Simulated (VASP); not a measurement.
# Gap of SnSO, level by level

How does the gap of SnSO depend on the functional? The levels: PBE, LDA, PBEsol, r2SCAN, TB-mBJ, HSE06, BLYP, r2SCANh, PBE-EpsX, HSE03, PBE + SOC and r2SCAN + SOC. The cell is invented: it takes the structure of a Materials Project entry for SnSeS (space group 156 there), with some of its atoms replaced by other elements, volume scaled by an estimate. It may not be a known or stable phase. LASPH is on for some levels and off for others; the table marks which.

Program: VASP 6.6.1. Level of theory: PBE; plane waves and PAW (Sn_d, S, O), in the first sound run; inputs show where later runs differ. Results are calculated unless marked as measured.

This is a report of a sequence of runs, with most program output left out.

**1. Set-up**

Before any relaxation, the start is as follows. It takes space group P3m1 (No. 156, trigonal). The conventional cell has a = 3.410 Å, b = 3.410 Å, c = 5.772 Å, α = 90.00°, β = 90.00°, γ = 120.00°. Nearest to Sn lie 3 S at 2.37 Å and 3 O at 2.44 Å. Nearest to S lie 3 Sn at 2.37 Å. Nearest to O lie 3 Sn at 2.44 Å. It derives from SnSeS. it takes the structure of a Materials Project entry for SnSeS (space group 156 there), with some of its atoms replaced by other elements, volume scaled by an estimate. Farther neighbours and most contacts between anions are not listed.

Coordinates:

```cif
data_structure
_symmetry_space_group_name_H-M 'P3m1'
_symmetry_Int_Tables_number 156
_cell_length_a 3.4104
_cell_length_b 3.4104
_cell_length_c 5.7720
_cell_angle_alpha 90.000
_cell_angle_beta 90.000
_cell_angle_gamma 120.000
_cell_volume 58.14
loop_
_atom_site_label
_atom_site_type_symbol
_atom_site_symmetry_multiplicity
_atom_site_Wyckoff_symbol
_atom_site_fract_x
_atom_site_fract_y
_atom_site_fract_z
_atom_site_occupancy
Sn1 Sn 1 b 0.33333 0.66667 0.00765 1
S1 S 1 c 0.66667 0.33333 0.23464 1
O1 O 1 a 0.00000 0.00000 0.75771 1
```

**2. Relaxation of the start cell**

The start need not lie at this functional's minimum. ISIF = 3 frees volume, shape and positions, and EDIFFG sets the threshold on forces and stress at which the search stops. PBE, the usual starting point, adds the gradient of the density.

INCAR reads:

```
SYSTEM = SnSO
PREC = Accurate
ENCUT = 520
EDIFF = 1E-06
NELM = 100
ISMEAR = -1
SIGMA = 0.05
LREAL = .FALSE.
ALGO = Normal
GGA = PE
LORBIT = 11
LWAVE = .FALSE.
LCHARG = .FALSE.
KPAR = 4
IBRION = 2
NSW = 60
ISIF = 3
EDIFFG = -0.01
```

POSCAR reads:

```
SnSO
1.0
    3.4104040000      0.0000000000      0.0000000000
   -1.7052020000      2.9534970000      0.0000000000
    0.0000000000      0.0000000000      5.7720020000
Sn S O
1 1 1
Direct
    0.3333333300      0.6666666700      0.0076460600
    0.6666666700      0.3333333300      0.2346445400
    0.0000000000      0.0000000000      0.7577104000
```

KPOINTS reads:

```
Automatic mesh
0
Gamma
9 9 5
0 0 0
```

Potentials, in the order of the species: Sn_d, S and O (PBE family, release 64).

Run with:

```sh
$ mpirun -np 4 vasp_std
```

It took 7.9 min on 4 MPI ranks of AMD EPYC 7R43, shared host; peak memory 0.82 GiB.

The gap is read on the k-mesh alone, so it is an upper bound where the band edges lie off the mesh. The bonds form layers, held to each other by dispersion, which PBE lacks, so the spacing between them is unreliable. The run keeps the 6 symmetry operations of its start, so it cannot find a distortion of lower symmetry.

Step by step:

```csv
step,energy less that of the first step (eV),largest force (eV/Å),pressure (GPa),volume (Å³)
1,0.0000,6.4318,4.63,58.14
2,-0.8403,2.0458,-9.48,62.89
3,-1.0060,1.4457,-7.15,61.32
4,-1.1691,0.4629,4.01,54.74
5,-1.1959,0.3530,0.33,56.41
6,-1.1959,0.3375,0.53,56.32
7,-1.2034,0.1195,0.53,56.60
8,-1.2037,0.1281,0.54,56.68
9,-1.2054,0.1062,-0.21,57.25
10,-1.2054,0.1081,-0.32,57.33
11,-1.2071,0.0970,-0.11,57.46
12,-1.2083,0.1728,0.30,57.69
13,-1.2098,0.1343,0.31,57.94
14,-1.2132,0.0608,0.38,58.70
15,-1.2147,0.2481,0.61,60.22
16,-1.2156,0.2243,0.45,60.52
17,-1.2174,0.1679,0.00,61.43
18,-1.2167,0.1121,-0.82,63.25
19,-1.2178,0.1277,-0.31,62.12
20,-1.2183,0.0832,-0.18,62.07
21,-1.2187,0.0114,0.02,61.97
22,-1.2187,0.0080,0.00,61.98
```

```csv
"conventional cell, symmetrised",before,after,change
a (Å),3.410,3.467,+1.7 %
b (Å),3.410,3.467,+1.7 %
c (Å),5.772,5.955,+3.2 %
volume (Å³/atom),19.38,20.66,+6.6 %
```

The atoms that moved most (Å, as changes of fractional coordinates times the final cell):

```csv
atom,dx,dy,dz,length
O3,0.000,0.000,0.301,0.301
Sn1,0.000,0.000,-0.240,0.240
S2,0.000,0.000,-0.061,0.061
```

Final coordinates:

```xyz
3
Lattice="3.4667 0.0000 0.0000 -1.7333 3.0022 0.0000 0.0000 0.0000 5.9549" Properties=species:S:1:pos:R:3 pbc="T T T"
Sn    0.0000    2.0015   -0.1947
S     1.7333    1.0007    1.3364
O     0.0000    0.0000    4.8132
```

This step gave:

| Property | Result |
| --- | --- |
| electrons | 26 |
| bands | 17 |
| irreducible k-points | 50 |
| symmetry operations | 6 |
| free energy (TOTEN) | -15.21 eV |
| Fermi energy | 3.994 eV |
| pressure | 0.004207 GPa |
| metallic | no |
| valence top at k | 0, 0, 0.4 |
| conduction bottom at k | 0, 0, 0 |
| least direct gap at k | 0, 0, 0 |
| SCF cycles over all ionic steps | 178 |
| gap on the k-mesh | 0.5296 eV |
| least direct gap on the k-mesh | 0.5370 eV |

It ends with a largest force of 0.008 eV/Å and a pressure of 0.00 GPa.

**3. Second relaxation**

The basis stayed that of the start cell while the cell moved. A rerun from the cell reached resets it; the error of the finite cutoff stays.

INCAR is that of step 2.

POSCAR reads:

```
SnSO
1.0
    3.4666904318      0.0000000000      0.0000000000
   -1.7333452159      3.0022425013      0.0000000000
    0.0000000000      0.0000000000      5.9549002706
Sn S O
1 1 1
Direct
    0.3333333300      0.6666666700      0.9673114041
    0.6666666700      0.3333333300      0.2244190825
    0.0000000000      0.0000000000      0.8082705134
```

KPOINTS is that of step 2.

Run with:

```sh
$ mpirun -np 4 vasp_std
```

Elapsed: 64 s, on 4 MPI ranks; peak memory 0.77 GiB; 4.1 min of CPU time.

Little changed from the start: no atom moved by 0.005 Å and no cell edge by 0.1 %.

This step gave:

| Property | Result |
| --- | --- |
| free energy (TOTEN) | -15.22 eV |
| Fermi energy | 3.986 eV |
| pressure | -0.009591 GPa |
| SCF cycles over all ionic steps | 23 |
| gap on the k-mesh | 0.5265 eV |
| least direct gap on the k-mesh | 0.5339 eV |

It ends with a largest force of 0.008 eV/Å and a pressure of -0.01 GPa. The volume moved by only 0.08 %, so the volume is settled.

**4. Bands with PBE, k 5×5×3**

Levels along the symmetry lines show where the bands peak and cross; KPOINTS_OPT computes them in the converged potential.

INCAR reads:

```
SYSTEM = SnSO
PREC = Accurate
ENCUT = 520
EDIFF = 1E-06
NELM = 100
ISMEAR = 0
SIGMA = 0.02
LREAL = .FALSE.
ALGO = Normal
GGA = PE
LORBIT = 11
LWAVE = .FALSE.
LCHARG = .FALSE.
KPAR = 4
```

POSCAR reads:

```
SnSO
1.0
    3.4671176086      0.0000000000      0.0000000000
   -1.7335588043      3.0026124474      0.0000000000
    0.0000000000      0.0000000000      5.9579538463
Sn S O
1 1 1
Direct
    0.3333333300      0.6666666700      0.9673317131
    0.6666666700      0.3333333300      0.2244465511
    0.0000000000      0.0000000000      0.8082227358
```

KPOINTS reads:

```
Automatic mesh
0
Gamma
5 5 3
0 0 0
```

KPOINTS_OPT reads:

```
Line mode
16
Line-mode
Reciprocal
  0.00000000   0.00000000   0.00000000 GAMMA
  0.50000000   0.00000000   0.00000000 M

  0.50000000   0.00000000   0.00000000 M
  0.33333333   0.33333333   0.00000000 K

  0.33333333   0.33333333   0.00000000 K
  0.00000000   0.00000000   0.00000000 GAMMA

  0.00000000   0.00000000   0.00000000 GAMMA
  0.00000000   0.00000000   0.50000000 A

  0.00000000   0.00000000   0.50000000 A
  0.50000000   0.00000000   0.50000000 L

  0.50000000   0.00000000   0.50000000 L
  0.33333333   0.33333333   0.50000000 H

  0.33333333   0.33333333   0.50000000 H
  0.00000000   0.00000000   0.50000000 A

  0.50000000   0.00000000   0.50000000 L
  0.50000000   0.00000000   0.00000000 M

  0.33333333   0.33333333   0.00000000 K
  0.33333333   0.33333333   0.50000000 H
```

Run with:

```sh
$ mpirun -np 4 vasp_std
```

Elapsed: 65 s, on 4 MPI ranks; peak memory 0.7 GiB.

Spin-orbit coupling is off here; with elements this heavy it splits and shifts levels by tenths of an eV or more.

Numbers from this step:

| Item | Value |
| --- | --- |
| SCF cycles | 13 |
| irreducible k-points | 12 |
| free energy (TOTEN) | -15.20 eV |
| Fermi energy | 3.834 eV |
| pressure | 0.06324 GPa |
| least gap on mesh and path | 0.5169 eV |
| least direct gap on mesh and path | 0.5260 eV |
| valence top at k | 0, 0, 0.4667 |

Electronic bands along the path, in eV, zero at the valence-band top; v1 is the highest filled band, c1 the lowest empty one:

```csv
point,v4,v3,v2,v1,c1,c2
Γ,-2.61,-1.26,-0.01,-0.01,0.52,4.67
0.53 of the way,-3.22,-2.37,-1.07,-0.42,2.19,4.37
M,-3.67,-2.54,-1.17,-0.66,1.91,4.90
0.47 of the way,-4.04,-2.70,-1.32,-1.11,2.46,5.84
K,-3.93,-3.56,-1.54,-1.13,2.91,6.39
0.47 of the way,-3.70,-2.16,-1.35,-0.84,2.52,4.89
Γ,-2.61,-1.26,-0.01,-0.01,0.52,4.67
0.53 of the way,-2.61,-1.62,0.00,0.00,0.97,4.64
A,-2.61,-1.87,0.00,0.00,1.30,4.59
0.47 of the way,-3.09,-1.96,-1.49,-0.38,2.28,4.79
L,-3.65,-2.27,-1.17,-0.70,1.78,4.92
0.47 of the way,-4.10,-2.65,-1.16,-1.01,2.35,5.89
H,-4.05,-3.67,-1.27,-0.88,2.93,5.77
0.47 of the way,-3.55,-2.08,-1.43,-0.93,2.56,5.47
A,-2.61,-1.87,0.00,0.00,1.30,4.59
jump to L,-3.65,-2.27,-1.17,-0.70,1.78,4.92
0.47 of the way,-3.66,-2.40,-1.15,-0.68,1.83,4.90
M,-3.67,-2.54,-1.17,-0.66,1.91,4.90
jump to K,-3.93,-3.56,-1.54,-1.13,2.91,6.39
0.47 of the way,-3.99,-3.61,-1.42,-1.02,2.92,6.10
H,-4.05,-3.67,-1.27,-0.88,2.93,5.77
```

Of the projections kept (Sn, S, O), the largest for each band there; the rest of the weight can lie on other orbitals:

```csv
point,v4,v3,v2,v1,c1,c2
Γ,O 0.87,O 0.80,S 0.87,S 0.87,Sn 0.51,Sn 0.61
M,O 0.68,O 0.56,S 0.47,S 0.69,Sn 0.55,Sn 0.67
K,S 0.36,O 0.38,O 0.68,S 0.63,Sn 0.44,Sn 0.59
Γ,O 0.87,O 0.80,S 0.87,S 0.87,Sn 0.51,Sn 0.61
A,O 0.87,O 0.83,S 0.87,S 0.87,Sn 0.54,Sn 0.57
L,O 0.69,O 0.58,S 0.47,S 0.70,Sn 0.52,Sn 0.60
```

The gap is 0.52 eV, indirect. The direct gap lies only 0.009 eV higher.

**5. Bands with LDA, k 5×5×3**

This step: LDA; plane waves and PAW (Sn_d, S, O); invented cell (VASP 6.6.1).

LDA, the lowest rung, knows the local density alone.

INCAR: that of step 4 with these lines changed.

```diff
@@ -9,3 +9,3 @@
 ALGO = Normal
-GGA = PE
+GGA = CA
 LORBIT = 11
```

POSCAR is that of step 4.

KPOINTS is that of step 4.

KPOINTS_OPT is that of step 4.

Run with:

```sh
$ mpirun -np 4 vasp_std
```

Elapsed: 53 s, on 4 MPI ranks; peak memory 0.57 GiB.

The PAW data sets were made with PBE, though LDA sets exist; this is a small mismatch. At this level the cell is under a tension of 5.0 GPa, so at these settings it is away from equilibrium.

Numbers from this step:

| Item | Value |
| --- | --- |
| free energy (TOTEN) | -17.23 eV |
| Fermi energy | 3.517 eV |
| pressure | -5.001 GPa |
| least gap on mesh and path | 0.3522 eV |
| least direct gap on mesh and path | 0.3613 eV |
| valence top at k | 0, 0, 0.5 |

Electronic bands along the path, in eV, zero at the valence-band top; v1 is the highest filled band, c1 the lowest empty one:

```csv
point,v4,v3,v2,v1,c1,c2
Γ,-2.69,-1.34,-0.01,-0.01,0.35,4.46
0.53 of the way,-3.31,-2.44,-1.11,-0.43,2.04,4.15
M,-3.77,-2.61,-1.20,-0.67,1.74,4.69
0.47 of the way,-4.13,-2.77,-1.37,-1.14,2.30,5.64
K,-4.00,-3.65,-1.60,-1.15,2.75,6.23
0.47 of the way,-3.78,-2.23,-1.39,-0.87,2.38,4.68
Γ,-2.69,-1.34,-0.01,-0.01,0.35,4.46
0.53 of the way,-2.69,-1.72,0.00,0.00,0.82,4.42
A,-2.69,-1.97,0.00,0.00,1.16,4.36
0.47 of the way,-3.18,-2.02,-1.56,-0.39,2.14,4.58
L,-3.75,-2.33,-1.21,-0.72,1.60,4.72
0.47 of the way,-4.20,-2.71,-1.20,-1.03,2.18,5.71
H,-4.13,-3.77,-1.32,-0.89,2.78,5.59
0.47 of the way,-3.63,-2.14,-1.48,-0.97,2.42,5.30
A,-2.69,-1.97,0.00,0.00,1.16,4.36
jump to L,-3.75,-2.33,-1.21,-0.72,1.60,4.72
0.47 of the way,-3.75,-2.47,-1.18,-0.70,1.65,4.69
M,-3.77,-2.61,-1.20,-0.67,1.74,4.69
jump to K,-4.00,-3.65,-1.60,-1.15,2.75,6.23
0.47 of the way,-4.06,-3.70,-1.48,-1.03,2.77,5.93
H,-4.13,-3.77,-1.32,-0.89,2.78,5.59
```

Of the projections kept (Sn, S, O), the largest for each band there; the rest of the weight can lie on other orbitals:

```csv
point,v4,v3,v2,v1,c1,c2
Γ,O 0.87,O 0.80,S 0.86,S 0.86,Sn 0.49,Sn 0.61
M,O 0.68,O 0.57,S 0.48,S 0.68,Sn 0.54,Sn 0.67
K,O 0.36,O 0.38,O 0.68,S 0.63,Sn 0.43,Sn 0.65
Γ,O 0.87,O 0.80,S 0.86,S 0.86,Sn 0.49,Sn 0.61
A,O 0.87,O 0.83,S 0.86,S 0.86,Sn 0.53,Sn 0.55
L,O 0.69,O 0.59,S 0.48,S 0.69,Sn 0.51,Sn 0.60
```

Force by atom:

```csv
atom,x (eV/Å),y (eV/Å),z (eV/Å),size
Sn1,0.000,0.000,-0.015,0.015
S2,0.000,0.000,-0.435,0.435
O3,0.000,0.000,0.450,0.450
```

The gap is 0.35 eV, indirect, from A to Γ. The direct gap lies only 0.009 eV higher. Against PBE that is -0.16 eV; the cost is about the same.

**6. Bands with PBEsol, k 5×5×3**

This step: PBEsol; plane waves and PAW (Sn_d, S, O); invented cell (VASP 6.6.1).

PBEsol restores the gradient expansion of exchange and is tuned for the cells of solids.

INCAR: that of step 5 with these lines changed.

```diff
@@ -9,3 +9,3 @@
 ALGO = Normal
-GGA = CA
+GGA = PS
 LORBIT = 11
```

POSCAR is that of step 5.

KPOINTS is that of step 5.

KPOINTS_OPT is that of step 5.

Run with:

```sh
$ mpirun -np 4 vasp_std
```

Elapsed: 49 s, on 4 MPI ranks; peak memory 0.68 GiB; 3.2 min of CPU time.

The PAW data sets were made with PBE, which is usual practice but a small mismatch for other functionals. At this level the cell is under a tension of 3.0 GPa, so at these settings it is away from equilibrium.

Electronic bands along the path, in eV, zero at the valence-band top; v1 is the highest filled band, c1 the lowest empty one:

```csv
point,v4,v3,v2,v1,c1,c2
Γ,-2.65,-1.29,-0.01,-0.01,0.44,4.53
0.53 of the way,-3.27,-2.41,-1.09,-0.43,2.12,4.25
M,-3.72,-2.58,-1.18,-0.67,1.83,4.77
0.47 of the way,-4.10,-2.75,-1.35,-1.13,2.39,5.74
K,-4.00,-3.62,-1.57,-1.14,2.84,6.31
0.47 of the way,-3.75,-2.20,-1.37,-0.85,2.46,4.79
Γ,-2.65,-1.29,-0.01,-0.01,0.44,4.53
0.53 of the way,-2.65,-1.66,0.00,0.00,0.90,4.50
A,-2.65,-1.90,0.00,0.00,1.23,4.46
0.47 of the way,-3.14,-2.00,-1.52,-0.39,2.22,4.67
L,-3.71,-2.31,-1.19,-0.72,1.70,4.80
0.47 of the way,-4.16,-2.69,-1.18,-1.02,2.28,5.79
H,-4.12,-3.73,-1.30,-0.89,2.87,5.68
0.47 of the way,-3.60,-2.12,-1.46,-0.95,2.50,5.37
A,-2.65,-1.90,0.00,0.00,1.23,4.46
jump to L,-3.71,-2.31,-1.19,-0.72,1.70,4.80
0.47 of the way,-3.71,-2.44,-1.17,-0.69,1.74,4.77
M,-3.72,-2.58,-1.18,-0.67,1.83,4.77
jump to K,-4.00,-3.62,-1.57,-1.14,2.84,6.31
0.47 of the way,-4.06,-3.67,-1.45,-1.03,2.86,6.00
H,-4.12,-3.73,-1.30,-0.89,2.87,5.68
```

Of the projections kept (Sn, S, O), the largest for each band there; the rest of the weight can lie on other orbitals:

```csv
point,v4,v3,v2,v1,c1,c2
Γ,O 0.87,O 0.80,S 0.87,S 0.87,Sn 0.50,Sn 0.61
M,O 0.68,O 0.56,S 0.47,S 0.68,Sn 0.55,Sn 0.66
K,S 0.36,O 0.38,O 0.68,S 0.63,Sn 0.44,Sn 0.59
Γ,O 0.87,O 0.80,S 0.87,S 0.87,Sn 0.50,Sn 0.61
A,O 0.87,O 0.83,S 0.87,S 0.87,Sn 0.53,Sn 0.56
L,O 0.69,O 0.58,S 0.47,S 0.69,Sn 0.52,Sn 0.60
```

The gap is 0.44 eV, indirect, from A to Γ. The direct gap lies only 0.009 eV higher. Against PBE that is -0.08 eV; this run took 0.75 times the core time.

**7. Bands with r2SCAN, k 5×5×3**

This step: r2SCAN; plane waves and PAW (Sn_d, S, O); invented cell (VASP 6.6.1).

r2SCAN adds the kinetic-energy density, costs more than a GGA and is run with LASPH.

INCAR: that of step 6 with these lines changed.

```diff
@@ -9,3 +9,4 @@
 ALGO = Normal
-GGA = PS
+METAGGA = R2SCAN
+LASPH = .TRUE.
 LORBIT = 11
```

POSCAR is that of step 6.

KPOINTS is that of step 6.

KPOINTS_OPT is that of step 6.

Run with:

```sh
$ mpirun -np 4 vasp_std
```

It took 2.2 min on 4 MPI ranks; peak memory 0.72 GiB.

At this level the cell is under a tension of 3.2 GPa, so at these settings it is away from equilibrium.

The electronic bands at the labelled points (eV, zero at the valence-band top; v1 is the highest filled band, c1 the lowest empty one):

```csv
point,v4,v3,v2,v1,c1,c2
Γ,-2.73,-1.36,-0.01,-0.01,0.84,5.28
0.53 of the way,-3.33,-2.44,-1.17,-0.43,2.58,4.85
M,-3.79,-2.65,-1.24,-0.68,2.29,5.45
0.47 of the way,-4.15,-2.81,-1.37,-1.17,2.86,6.40
K,-4.04,-3.65,-1.64,-1.17,3.33,6.95
0.47 of the way,-3.81,-2.25,-1.39,-0.90,2.94,5.36
Γ,-2.73,-1.36,-0.01,-0.01,0.84,5.28
0.53 of the way,-2.73,-1.74,0.00,0.00,1.31,5.25
A,-2.73,-2.00,0.00,0.00,1.67,5.19
0.47 of the way,-3.21,-2.01,-1.61,-0.39,2.68,5.30
L,-3.77,-2.38,-1.24,-0.73,2.16,5.45
0.47 of the way,-4.22,-2.74,-1.22,-1.06,2.74,6.45
H,-4.17,-3.77,-1.38,-0.91,3.36,6.31
0.47 of the way,-3.66,-2.17,-1.50,-0.98,2.97,5.99
A,-2.73,-2.00,0.00,0.00,1.67,5.19
jump to L,-3.77,-2.38,-1.24,-0.73,2.16,5.45
0.47 of the way,-3.78,-2.51,-1.22,-0.71,2.21,5.43
M,-3.79,-2.65,-1.24,-0.68,2.29,5.45
jump to K,-4.04,-3.65,-1.64,-1.17,3.33,6.95
0.47 of the way,-4.10,-3.71,-1.52,-1.05,3.34,6.64
H,-4.17,-3.77,-1.38,-0.91,3.36,6.31
```

Of the projections kept (Sn, S, O), the largest for each band there; the rest of the weight can lie on other orbitals:

```csv
point,v4,v3,v2,v1,c1,c2
Γ,O 0.86,O 0.78,S 0.86,S 0.86,Sn 0.55,Sn 0.62
M,O 0.68,O 0.59,S 0.49,S 0.69,Sn 0.57,Sn 0.69
K,O 0.37,O 0.38,O 0.66,S 0.63,Sn 0.46,Sn 0.61
Γ,O 0.86,O 0.78,S 0.86,S 0.86,Sn 0.55,Sn 0.62
A,O 0.86,O 0.82,S 0.86,S 0.86,Sn 0.56,Sn 0.58
L,O 0.69,O 0.61,S 0.50,S 0.70,Sn 0.54,Sn 0.62
```

The gap is 0.84 eV, indirect. The direct gap lies only 0.008 eV higher. Against PBE that is +0.32 eV; this run took 2 times the core time.

**8. Bands with TB-mBJ, k 5×5×3**

This step: TB-mBJ; plane waves and PAW (Sn_d, S, O); invented cell (VASP 6.6.1).

TB-mBJ is a local potential fitted to gaps: it costs far less than a hybrid but gives no energy.

INCAR: that of step 7 with these lines changed.

```diff
@@ -4,3 +4,3 @@
 EDIFF = 1E-06
-NELM = 100
+NELM = 150
 ISMEAR = 0
@@ -9,3 +9,3 @@
 ALGO = Normal
-METAGGA = R2SCAN
+METAGGA = MBJ
 LASPH = .TRUE.
```

POSCAR is that of step 7.

KPOINTS is that of step 7.

KPOINTS_OPT is that of step 7.

Run with:

```sh
$ mpirun -np 4 vasp_std
```

Wall time 79 s (4 MPI ranks); peak memory 0.72 GiB.

This functional is a potential without an energy, so its energies, forces and stress mean nothing and are not read.

The electronic bands at the labelled points (eV, zero at the valence-band top; v1 is the highest filled band, c1 the lowest empty one):

```csv
point,v4,v3,v2,v1,c1,c2
Γ,-2.51,-1.23,-0.01,-0.01,1.80,5.99
0.53 of the way,-3.03,-2.09,-1.08,-0.36,3.27,5.83
M,-3.44,-2.39,-1.04,-0.57,3.05,6.28
0.47 of the way,-3.73,-2.54,-1.15,-0.97,3.52,7.17
K,-3.64,-3.24,-1.45,-0.93,3.94,7.61
0.47 of the way,-3.40,-2.00,-1.18,-0.78,3.56,6.34
Γ,-2.51,-1.23,-0.01,-0.01,1.80,5.99
0.53 of the way,-2.51,-1.48,0.00,0.00,2.12,5.98
A,-2.51,-1.67,0.00,0.00,2.38,5.96
0.47 of the way,-2.93,-1.74,-1.39,-0.32,3.30,6.15
L,-3.42,-2.21,-1.04,-0.61,2.95,6.29
0.47 of the way,-3.78,-2.49,-1.06,-0.89,3.45,7.15
H,-3.73,-3.31,-1.28,-0.76,3.96,7.18
0.47 of the way,-3.30,-1.96,-1.25,-0.81,3.58,6.76
A,-2.51,-1.67,0.00,0.00,2.38,5.96
jump to L,-3.42,-2.21,-1.04,-0.61,2.95,6.29
0.47 of the way,-3.43,-2.29,-1.03,-0.59,2.99,6.28
M,-3.44,-2.39,-1.04,-0.57,3.05,6.28
jump to K,-3.64,-3.24,-1.45,-0.93,3.94,7.61
0.47 of the way,-3.68,-3.27,-1.37,-0.85,3.95,7.41
H,-3.73,-3.31,-1.28,-0.76,3.96,7.18
```

Of the projections kept (Sn, S, O), the largest for each band there; the rest of the weight can lie on other orbitals:

```csv
point,v4,v3,v2,v1,c1,c2
Γ,O 0.87,O 0.73,S 0.87,S 0.87,Sn 0.55,Sn 0.63
M,O 0.70,O 0.64,S 0.56,S 0.70,Sn 0.54,Sn 0.66
K,O 0.43,O 0.40,O 0.60,S 0.66,Sn 0.44,Sn 0.61
Γ,O 0.87,O 0.73,S 0.87,S 0.87,Sn 0.55,Sn 0.63
A,O 0.87,O 0.76,S 0.87,S 0.87,Sn 0.53,Sn 0.62
L,O 0.71,O 0.66,S 0.57,S 0.71,Sn 0.53,Sn 0.63
```

The gap is 1.80 eV, indirect. The direct gap lies only 0.005 eV higher. Against PBE that is +1.29 eV; this run took 1.2 times the core time.

[end of part 1 of 3]

[Lines on the potential files, build, host, timing and source positions are cut from VASP's logs without a mark.]

[Logs are printed without paths, hosts, clocks, repeated set-up lines and the standing remarks that a program may print on its own settings, such as how far it seeks lower states.]

[Hosts, paths, dates, database ids (printed as entryN), source tags and the programs' standing remarks are cut or masked in the printed files.]

[A measured line is paired with the nearest computed mode of its activity, which favours agreement.]

[In band tables of VASP the shares of atoms and orbitals are scaled to a sum of 1 inside the atoms' spheres.]
